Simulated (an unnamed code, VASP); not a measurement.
# TaC: VASP beside the unnamed code, part 2 of 2

Aim: how closely do two programs agree when they are given the same cell, functional and k mesh? The cell is taken from a series of runs on this material, whose earlier steps may have relaxed, scaled, displaced or heated it; both programs get it as it stands.

VASP 6.6.1 and the unnamed code.

So far: Starting point; VASP: zone-centre phonons, LDA, pair 1; the unnamed code: zone-centre phonons, LDA, pair 1.

## Step 4: Differences

Known differences besides the potentials themselves: the two LDA forms differ slightly; the data sets hold 17 valence electrons in the unnamed code (on its default PAW (the set named soft_2) files) and 15 in VASP; the cutoff is 260 eV in the unnamed code and 600 eV in VASP; VASP's log shows a relativistic correction to its local exchange, the unnamed code's none; the unnamed code's log warns that its cutoff lies below the recommended one. Total energies have different zeros and are not compared.

Both answers:

```csv
quantity,unnamed code,VASP,difference
optical mode 1 to 3 (cm⁻¹),568.5,579.7,-1.92 %
```

Modes are paired by rising frequency, not by their patterns, so a pair may set unlike modes beside each other; they are those without the splitting of longitudinal modes.

## Step 5: VASP: zone-centre phonons, LDA, pair 2

Second derivatives magnify differences that forces hide, and they need a tight electronic threshold.

File INCAR:

```
SYSTEM = TaC
PREC = Accurate
ENCUT = 600
EDIFF = 1E-08
NELM = 120
ISMEAR = 0
SIGMA = 0.1
LREAL = .FALSE.
ALGO = Normal
GGA = CA
NBANDS = 13
LASPH = .TRUE.
LORBIT = 11
LWAVE = .FALSE.
LCHARG = .FALSE.
ISIF = 2
IBRION = 8
GGA_COMPAT = .FALSE.
KPAR = 2
```

File POSCAR:

```
TaC
1.0
    0.0000000000      2.2055232895      2.2055232895
    2.2055232895      0.0000000000      2.2055232895
    2.2055232895      2.2055232895      0.0000000000
Ta C
1 1
Direct
    0.0000000000      0.0000000000      0.0000000000
    0.5000000000      0.5000000000      0.5000000000
```

File KPOINTS:

```
Automatic mesh
0
Gamma
8 8 8
0 0 0
```

PAW data sets: Ta_pv and C (LDA family, release 64).

Started as:

```sh
> mpirun -np 2 vasp_std
```

Numbers of over 12 decimals in the logs are rounded to 6 here.

The log of the run:

```text
[... set-up lines as in an earlier step ...]
 entering main loop
       N       E                     dE             d eps       ncg     rms          rms(c)
[... 15 cycles as in an earlier step ...]
   1 F= -.24286368E+02 E0= -.24283595E+02  d E =-.554461E-02
 Linear response reoptimize wavefunctions to high precision
[... 1 cycle as in an earlier step ...]
 Linear response DOF=           2
 Linear response progress:
  Degree of freedom:   1/  2
       N       E                     dE             d eps       ncg     rms          rms(c)
[... 13 cycles as in an earlier step ...]
 first order change of Fermi-energy   0.13827E-03
 force on displaced ion       1 direction 1 : -13.913   0.000   0.000
 Linear response progress:
  Degree of freedom:   2/  2
       N       E                     dE             d eps       ncg     rms          rms(c)
[... 13 cycles as in an earlier step ...]
 first order change of Fermi-energy   0.21028E-03
 force on displaced ion       2 direction 1 : -13.918   0.000   0.000
 Linear response finished
```

From OUTCAR (step 5):

```text
[... 4 parts as in an earlier step ...]
```

## Step 6: unnamed code: zone-centre phonons, LDA, pair 2

The same cell, functional (in two slightly different forms), mesh and smearing now go to the unnamed code.

The cell is taken from a series of runs on this material, whose earlier steps may have relaxed, scaled, displaced or heated it; both programs get it as it stands.

File input.yaml:

```yaml
crystal:
  lattice:
    - [0.0, 2.2055232895, 2.2055232895]
    - [2.2055232895, 0.0, 2.2055232895]
    - [2.2055232895, 2.2055232895, 0.0]
  atoms:
    - { symbol: Ta, position: [0.0, 0.0, 0.0] }
    - { symbol: C, position: [0.5, 0.5, 0.5] }
kpoints:
  mp_grid: { grid: [8, 8, 8] }
hamiltonian:
  xc: lda
scf:
  occupations: { method: gaussian, width: 0.1 }
output:
  eigenvalues: true
basis:
  ecutwfc: 260.0
phonons:
  method: dfpt
  qmesh: [2, 2, 2]
  temperatures: { t_max: 1000, t_step: 50 }
  qpath:
    path:
      - [[0.0, 0.0, 0.0], [0.5, 0.0, 0.5], [0.625, 0.25, 0.625]]
      - [[0.375, 0.375, 0.75], [0.0, 0.0, 0.0], [0.5, 0.5, 0.5], [0.5, 0.25, 0.75], [0.5, 0.0, 0.5]]
    npoints: 10
```

Started as:

```sh
> dft run input.yaml --threads 4 --pin off --max-ram 7168MiB --backend cpu --events-out ev --progress --plain --runs-dir out
```

The log of the run:

```text
[...]
Crystal: 2 atoms, lattice volume = 21.457 Å³
Basis set: ecut = 260 eV, 181 PW (Γ), exchange–correlation on 36×36×36 points (8 copies of the dense FFT grid, shifted against one another)
Bands: 13, of which v1, the nominal top of the filled ones, is band 9 counted from 1 (8 counted from 0)
Symmetry: 48 space group operations
k-points: 29 of 512
[...]
largest difference from the sums on the solved wave vectors: F 1.49e-1 eV, S 2.23e-4 and C_V 7.44e-5 eV/K
  zero-point energy: 0.132496 eV/cell   skipped modes (ω ≤ 0): 14, of them read as no rigid motion or as one in doubt: 11 (1.128e-2 modes/cell left out, lowest -14.21 cm⁻¹)   left out of the sums: 1.92e-3 of the cell's modes: C_V's classical limit lies that fraction below 3 k_B per atom; for a crystal, a wire or a layer, F and S can be off by more, and a phonons.interpolated_qmesh denser along its periods is the remedy for the sampling
[key lines of the parts left out:]
SCF converged after 7 iterations
Free energy (F): -9926.463452 eV
Fermi energy:    20.551232 eV
```

It took 3.5 s on 4 threads of Intel Xeon Platinum 8375C at 2.90GHz (Ice Lake), shared host; peak memory 0.48 GiB.

## Step 7: Comparison

What differs besides the data sets and the points named for the pairs above, as far as they apply: VASP's run holds the zone centre alone; the data sets hold 17 valence electrons in the unnamed code (on its default PAW (the set named soft_2) files) and 15 in VASP. Total energies have different zeros and are not compared.

Both answers:

```csv
quantity,unnamed code,VASP,difference
optical mode 1 to 3 (cm⁻¹),568.5,579.7,-1.92 %
```

Modes are paired by rising frequency, not by their patterns, so a pair may set unlike modes beside each other; they are those without the splitting of longitudinal modes.

## Step 8: Outcome

```yaml
r_m_s_difference_of_the_optical_zone_centre_modes_each_program_s_sorted_by_frequency_zone_centre_phonons_lda_pair_1: 11 cm⁻¹
difference_in_optical_mode_1_to_3_zone_centre_phonons_lda_pair_1: -1.9 %
r_m_s_difference_of_the_optical_zone_centre_modes_each_program_s_sorted_by_frequency_zone_centre_phonons_lda_pair_2: 11 cm⁻¹
difference_in_optical_mode_1_to_3_zone_centre_phonons_lda_pair_2: -1.9 %
```

The r.m.s. difference of the optical zone-centre modes, each program's sorted by frequency is 11 cm⁻¹ (zone-centre phonons, LDA, pair 1). The data sets hold unlike numbers of valence electrons (17 in the unnamed code and 15 in VASP), so part of the differences may come from the potentials. Among the rows given in per cent, the largest difference of the zone-centre phonons, LDA, pair 1 pair is in optical mode 1 to 3, -1.9 %. Among the rows given in per cent, the largest difference of the zone-centre phonons, LDA, pair 2 pair is in optical mode 1 to 3, -1.9 %. Pairs 1 and 2 hold one cell, so they aren't independent. Such differences can come from data sets, numerical settings and the points named under the comparisons, not from the functional's error against experiment.

[Lines on the potential files, build, host, timing and source positions are cut from VASP's logs without a mark.]

[Logs are printed without paths, hosts, clocks, repeated set-up lines and the standing remarks that a program may print on its own settings, such as how far it seeks lower states.]

[Hosts, paths, dates, database ids (printed as entryN), source tags and the programs' standing remarks are cut or masked in the printed files.]

[VASP runs that did not converge can be left out without a line of their own.]
